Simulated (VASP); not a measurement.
# EuZn2Si2 (I4/mmm) in VASP: single point with PBEsol+U

Aim: the single point of EuZn2Si2 with PBEsol+U.

Everything below comes from runs of VASP 6.6.1. Logs are shortened: lines on timing, memory, paths and dates and some standing lists are left out, and cuts for length are marked.

**1. The cell of the first run**

It takes space group I4/mmm (No. 139, tetragonal). The conventional cell has a = 4.241 Å, b = 4.241 Å, c = 10.146 Å, α = 90.00°, β = 90.00°, γ = 90.00°. Within 4.3 Å of Eu (site symmetry 4/mmm) lie 10 Si at 3.22 to 3.89 Å and 8 Zn at 3.31 Å and 4 Eu at 4.24 Å. Zn (site symmetry -4m2) has 4 Si at 2.52 Å and 4 Zn at 3.00 Å and 4 Eu at 3.31 Å within 3.4 Å. Within 3.3 Å of Si (site symmetry 4mm) lie 1 Si at 2.36 Å and 4 Zn at 2.52 Å and 4 Eu at 3.22 Å.

**2. Single point, PBEsol+U, collinear spin, ferromagnetic start**

The input, INCAR:

```
ALGO = Normal ; EDIFF = 1E-7
ENCUT = 520 ; GGA = PS
ISIF = 2 ; ISMEAR = -1
ISPIN = 2 ; KPAR = 4
LASPH = True ; LCHARG = True
LDAU = True ; LDAUJ = 0 0 0
LDAUL = 3 -1 -1 ; LDAUPRINT = 1
LDAUTYPE = 2 ; LDAUU = 6 0 0
LMAXMIX = 6 ; LORBIT = 11
LREAL = False ; LVHAR = True
LWAVE = False ; MAGMOM = 7.58 -0.01 -0.01 -0.02 -0.02
NBANDS = 36 ; NELECT = 48.8
NELM = 150 ; PREC = Accurate
SIGMA = 0.1
```

The input, KPOINTS:

```
k-points
0
Gamma
  14 14 14
```

The input, POSCAR:

```
EuZn2Si2
1.0
   -2.1204497006      2.1204497006      5.0729589730
    2.1204497006     -2.1204497006      5.0729589730
    2.1204497006      2.1204497006     -5.0729589730
Eu Zn Si
1 2 2
Direct
    0.0000000000      0.0000000000      0.0000000000
    0.2500000000      0.7500000000      0.5000000000
    0.7500000000      0.2500000000      0.5000000000
    0.6164990200      0.6164990200      0.0000000000
    0.3835009800      0.3835009800      0.0000000000
```

Potentials or basis: VASP PAW PBE potentials, release 64 (Eu, Zn, Si).

Run with:

```bash
cat potpaw_PBE.64/Eu/POTCAR potpaw_PBE.64/Zn/POTCAR potpaw_PBE.64/Si/POTCAR > POTCAR
mpirun -np 4 vasp_std > vasp.out
```

OUTCAR:

```text
EDIFF = 1E-7
   ENCUT = 520
   GGA = PS
   ISIF = 2
   ISMEAR = -1
   ISPIN = 2
   LASPH = True
   LORBIT = 11
   LREAL = False
   NELECT = 48.8
   NELM = 150
   PREC = Accurate

 ion  position               nearest neighbor table
   1  0.000  0.000  0.000-   4 3.22   4 3.22   4 3.22   5 3.22   4 3.22   5 3.22   5 3.22   5 3.22

   2  0.250  0.750  0.500-   5 2.52   4 2.52   5 2.52   4 2.52   3 3.00   3 3.00   3 3.00   3 3.00

   3  0.750  0.250  0.500-   5 2.52   4 2.52   5 2.52   4 2.52   2 3.00   2 3.00   2 3.00   2 3.00

   4  0.616  0.616  0.000-   5 2.36   3 2.52   2 2.52   2 2.52   3 2.52   1 3.22   1 3.22   1 3.22
                             1 3.22
   5  0.384  0.384  0.000-   4 2.36   3 2.52   2 2.52   2 2.52   3 2.52   1 3.22   1 3.22   1 3.22
                             1 3.22

  LATTYP: Found a body centered tetragonal cell.
 ALAT       =     4.2408994012
 C/A-ratio  =     2.3923976935

  Lattice vectors:

 A1 = (  -2.1204497006,   2.1204497006,   5.0729589730)
 A2 = (   2.1204497006,  -2.1204497006,   5.0729589730)
 A3 = (   2.1204497006,   2.1204497006,  -5.0729589730)

Analysis of symmetry for initial positions (statically):
=====================================================================
 Subroutine PRICEL returns:
 Original cell was already a primitive cell.

 Routine SETGRP: Setting up the symmetry group for a
 body centered tetragonal supercell.

 Subroutine GETGRP returns: Found 16 space group operations
 (whereof 16 operations were pure point group operations)
 out of a pool of 16 trial point group operations.

The static configuration has the point symmetry D_4h.

Analysis of symmetry for dynamics (positions and initial velocities):
=====================================================================
 Subroutine PRICEL returns:
 Original cell was already a primitive cell.

 Routine SETGRP: Setting up the symmetry group for a
 body centered tetragonal supercell.

 Subroutine GETGRP returns: Found 16 space group operations
 (whereof 16 operations were pure point group operations)
 out of a pool of 16 trial point group operations.

The dynamic configuration has the point symmetry D_4h.

Analysis of structural, dynamic, and magnetic symmetry:
=====================================================================
 Subroutine PRICEL returns:
 Original cell was already a primitive cell.

 Routine SETGRP: Setting up the symmetry group for a
 body centered tetragonal supercell.

 Subroutine GETGRP returns: Found 16 space group operations
 (whereof 16 operations were pure point group operations)
 out of a pool of 16 trial point group operations.

The overall configuration has the point symmetry D_4h.

 Subroutine INISYM returns: Found 16 space group operations
 (whereof 16 operations are pure point group operations),
[... 135 lines left out ...]
   LEPSILON=     F    determine dielectric tensor
   LRPA    =     F    only Hartree local field effects (RPA)
 spin polarized calculation
  energy-cutoff  :      520.00
  volume of cell :       91.24
 maximum number of plane-waves:      2474
 NGX is ok and might be reduce to    48
   NGX = 21   NGY = 21   NGZ = 21

atom =   1  type =  1  l = 3

 onsite density matrix

spin component  1

  0.9650  0.0000  0.0029 -0.0000  0.0000 -0.0000 -0.0000
  0.0000  0.9583 -0.0000 -0.0000  0.0000 -0.0000 -0.0000
  0.0029 -0.0000  0.9697 -0.0000  0.0000  0.0000 -0.0000
 -0.0000 -0.0000 -0.0000  0.9731 -0.0000  0.0000  0.0000
  0.0000  0.0000  0.0000 -0.0000  0.9697  0.0000 -0.0029
 -0.0000 -0.0000  0.0000  0.0000  0.0000  0.9691  0.0000
 -0.0000 -0.0000 -0.0000  0.0000 -0.0029  0.0000  0.9650

spin component  2

  0.0013 -0.0000 -0.0003  0.0000 -0.0000  0.0000 -0.0000
 -0.0000  0.0021  0.0000  0.0000 -0.0000  0.0000  0.0000
 -0.0003  0.0000  0.0009  0.0000  0.0000  0.0000  0.0000
  0.0000  0.0000  0.0000  0.0012  0.0000 -0.0000 -0.0000
 -0.0000 -0.0000  0.0000  0.0000  0.0009 -0.0000  0.0003
  0.0000  0.0000  0.0000 -0.0000 -0.0000  0.0015 -0.0000
 -0.0000  0.0000  0.0000 -0.0000  0.0003 -0.0000  0.0013

 occupancies and eigenvectors

  o =  0.0007  v =  0.0000  0.0000  0.0000  0.0000  0.0000  0.0000  0.0000 -0.0010 -0.0000 -0.0016  0.0000 -0.8444 -0.0000  0.5358      0.0000  0.0000  0.0000  0.0000  0.0000  0.0000  0.0000  0.0000  0.0000  0.0000  0.0000  0.0000  0.0000  0.0000
  o =  0.0007  v =  0.0000  0.0000  0.0000  0.0000  0.0000  0.0000  0.0000 -0.5358  0.0000 -0.8444  0.0000  0.0016  0.0000 -0.0010      0.0000  0.0000  0.0000  0.0000  0.0000  0.0000  0.0000  0.0000  0.0000  0.0000  0.0000  0.0000  0.0000  0.0000
  o =  0.0012  v =  0.0000  0.0000  0.0000  0.0000  0.0000  0.0000  0.0000 -0.0000  0.0000 -0.0000 -1.0000 -0.0000 -0.0000 -0.0000      0.0000  0.0000  0.0000  0.0000  0.0000  0.0000  0.0000  0.0000  0.0000  0.0000  0.0000  0.0000  0.0000  0.0000
  o =  0.0015  v =  0.0000  0.0000  0.0000  0.0000  0.0000  0.0000  0.0000  0.0000  0.0000 -0.0000  0.0000  0.0000 -1.0000  0.0000      0.0000  0.0000  0.0000  0.0000  0.0000  0.0000  0.0000  0.0000  0.0000  0.0000  0.0000  0.0000  0.0000  0.0000
  o =  0.0015  v =  0.0000  0.0000  0.0000  0.0000  0.0000  0.0000  0.0000  0.8444  0.0000 -0.5358 -0.0000  0.0009  0.0000  0.0014      0.0000  0.0000  0.0000  0.0000  0.0000  0.0000  0.0000  0.0000  0.0000  0.0000  0.0000  0.0000  0.0000  0.0000
  o =  0.0015  v =  0.0000  0.0000  0.0000  0.0000  0.0000  0.0000  0.0000  0.0014 -0.0000 -0.0009  0.0000 -0.5358 -0.0000 -0.8444      0.0000  0.0000  0.0000  0.0000  0.0000  0.0000  0.0000  0.0000  0.0000  0.0000  0.0000  0.0000  0.0000  0.0000
  o =  0.0021  v =  0.0000  0.0000  0.0000  0.0000  0.0000  0.0000  0.0000 -0.0000  1.0000  0.0000  0.0000 -0.0000  0.0000 -0.0000      0.0000  0.0000  0.0000  0.0000  0.0000  0.0000  0.0000  0.0000  0.0000  0.0000  0.0000  0.0000  0.0000  0.0000
  o =  0.9583  v =  0.0000  1.0000 -0.0000 -0.0000  0.0000  0.0000  0.0000  0.0000  0.0000  0.0000  0.0000  0.0000  0.0000  0.0000      0.0000  0.0000  0.0000  0.0000  0.0000  0.0000  0.0000  0.0000  0.0000  0.0000  0.0000  0.0000  0.0000  0.0000
  o =  0.9637  v = -0.9046  0.0000  0.4263 -0.0000  0.0000 -0.0000 -0.0000  0.0000  0.0000  0.0000  0.0000  0.0000  0.0000  0.0000      0.0000  0.0000  0.0000  0.0000  0.0000  0.0000  0.0000  0.0000  0.0000  0.0000  0.0000  0.0000  0.0000  0.0000
  o =  0.9637  v =  0.0000 -0.0000 -0.0000  0.0000  0.4263  0.0000  0.9046  0.0000  0.0000  0.0000  0.0000  0.0000  0.0000  0.0000      0.0000  0.0000  0.0000  0.0000  0.0000  0.0000  0.0000  0.0000  0.0000  0.0000  0.0000  0.0000  0.0000  0.0000
  o =  0.9691  v =  0.0000  0.0000 -0.0000  0.0000  0.0000 -1.0000 -0.0000  0.0000  0.0000  0.0000  0.0000  0.0000  0.0000  0.0000      0.0000  0.0000  0.0000  0.0000  0.0000  0.0000  0.0000  0.0000  0.0000  0.0000  0.0000  0.0000  0.0000  0.0000
  o =  0.9711  v = -0.4263  0.0000 -0.9046  0.0000 -0.0000  0.0000  0.0000  0.0000  0.0000  0.0000  0.0000  0.0000  0.0000  0.0000      0.0000  0.0000  0.0000  0.0000  0.0000  0.0000  0.0000  0.0000  0.0000  0.0000  0.0000  0.0000  0.0000  0.0000
  o =  0.9711  v =  0.0000  0.0000 -0.0000 -0.0000  0.9046  0.0000 -0.4263  0.0000  0.0000  0.0000  0.0000  0.0000  0.0000  0.0000      0.0000  0.0000  0.0000  0.0000  0.0000  0.0000  0.0000  0.0000  0.0000  0.0000  0.0000  0.0000  0.0000  0.0000
  o =  0.9731  v =  0.0000 -0.0000 -0.0000 -1.0000 -0.0000 -0.0000  0.0000  0.0000  0.0000  0.0000  0.0000  0.0000  0.0000  0.0000      0.0000  0.0000  0.0000  0.0000  0.0000  0.0000  0.0000  0.0000  0.0000  0.0000  0.0000  0.0000  0.0000  0.0000

 number of electron      48.8000007 magnetization       6.9813352

 Free energy of the ion-electron system (eV)
  ---------------------------------------------------
  ext. energy  EPLUGINS =         0.00000000
  ---------------------------------------------------
  free energy    TOTEN  =       -28.61191005 eV

  energy without entropy =      -28.57834908  energy(sigma->0) =      -28.59512956

 E-fermi :   5.0411     XC(G=0): -10.9464

 val. band max:        5.0371886727   @ k =  -0.4286   0.5000   0.2857
 cond. band min:       5.0422759998   @ k =  -0.2857  -0.4286   0.2857
 fundamental gap:      0.0050873270
 Fermi energy:         5.0410787387

 spin component 1

 k-point     1 :       0.0000    0.0000    0.0000
  band No.  band energies     occupation
      1     -35.1326      1.00000
      2     -14.1825      1.00000
      3     -14.0554      1.00000
      4     -14.0554      1.00000
      5      -6.0999      1.00000
      6      -3.5718      1.00000
[... 1865 lines left out ...]
     35      13.8562      0.00000
     36      13.9362      0.00000

 [... further k-points ...]
[... 5 lines left out ...]
  --------------------------------------------------------------------------------------
  -------------------------------------------------------------------------------------
  Total       -2.2877583     -2.2877583     -2.0568174      0.0000000     -0.0000000      0.0000000
  in kB      -40.1738477    -40.1738477    -36.1184436      0.0000000     -0.0000000      0.0000000
  external PRESSURE =     -38.8220463 kB  Pullay stress =       0.0000000 kB

 VOLUME and BASIS-vectors are now :
 -----------------------------------------------------------------------------
  energy-cutoff  :      520.00
  volume of cell :       91.24
      direct lattice vectors                 reciprocal lattice vectors
    -2.120449701  2.120449701  5.072958973     0.000000000  0.235799038  0.098561806
     2.120449701 -2.120449701  5.072958973     0.235799038  0.000000000  0.098561806
     2.120449701  2.120449701 -5.072958973     0.235799038  0.235799038  0.000000000

 POSITION                                       TOTAL-FORCE (eV/Angst)
 -----------------------------------------------------------------------------------
      0.00000      0.00000      0.00000        -0.000000     -0.000000      0.000000
      2.12045      0.00000      2.53648        -0.000000     -0.000000      0.000000
      0.00000      2.12045      2.53648        -0.000000     -0.000000      0.000000
      0.00000      0.00000      6.25495        -0.000000     -0.000000      0.054167
      0.00000      0.00000      3.89097         0.000000      0.000000     -0.054167
 -----------------------------------------------------------------------------------
    total drift:                                0.000000     -0.000000      0.000000

  FREE ENERGIE OF THE ION-ELECTRON SYSTEM (eV)
  ---------------------------------------------------
  free  energy   TOTEN  =       -28.6119100524 eV

  energy  without entropy=      -28.5783490771  energy(sigma->0) =      -28.59512956

 total charge

# of ion       s       p       d       f       tot
--------------------------------------------------
    1        2.024   5.731   0.334   6.771  14.859
    2        0.600   0.527   9.713   0.000  10.841
    3        0.600   0.527   9.713   0.000  10.841
    4        0.750   0.895   0.000   0.000   1.644
    5        0.750   0.895   0.000   0.000   1.644
--------------------------------------------------
tot          4.722   8.575  19.761   6.771  39.829

 magnetization (x)

# of ion       s       p       d       f       tot
--------------------------------------------------
    1       -0.012  -0.102   0.065   6.754   6.704
    2       -0.006  -0.001  -0.002   0.000  -0.009
    3       -0.006  -0.001  -0.002   0.000  -0.009
    4       -0.005  -0.017   0.000   0.000  -0.022
    5       -0.005  -0.017   0.000   0.000  -0.022
--------------------------------------------------
tot         -0.035  -0.138   0.062   6.754   6.642
```

It took 14 min on 4 MPI ranks of AMD EPYC 9R45 (Zen 5), shared host; peak memory 1.4 GiB.

What came out:

```
Free energy                                           : -28.6119 eV
Largest force                                         : 0.054 eV/Å
Net moment                                            : 6.98 μB per cell
Site moments                                          : Eu +6.70; Zn -0.01; Si -0.02 μB
Valence electrons inside the program's atomic spheres : Eu 14.86; Zn 10.84; Si 1.64
```

Forces on the atoms (eV/Å):
```
Eu   0.000  0.000  0.000
Zn   0.000  0.000  0.000
Zn   0.000  0.000  0.000
Si   0.000  0.000  0.054
Si   0.000  0.000 -0.054
```

Eigenvalues of the final occupation matrices:
```tsv
site	spin	trace	eigenvalues
site 1 f	1	6.77	0.96 0.96 0.96 0.97 0.97 0.97 0.97
site 1 f	2	0.01	0.00 0.00 0.00 0.00 0.00 0.00 0.00
```

Caveat: the cell carries a net charge on a neutralising background, which shifts energy and pressure; the cell is charged against a uniform background, so pressure and absolute levels hang on convention; the PAW data sets were made with another functional, which shifts forces and pressure a little; spin-orbit coupling is left out, which moves the levels of the heavy elements.
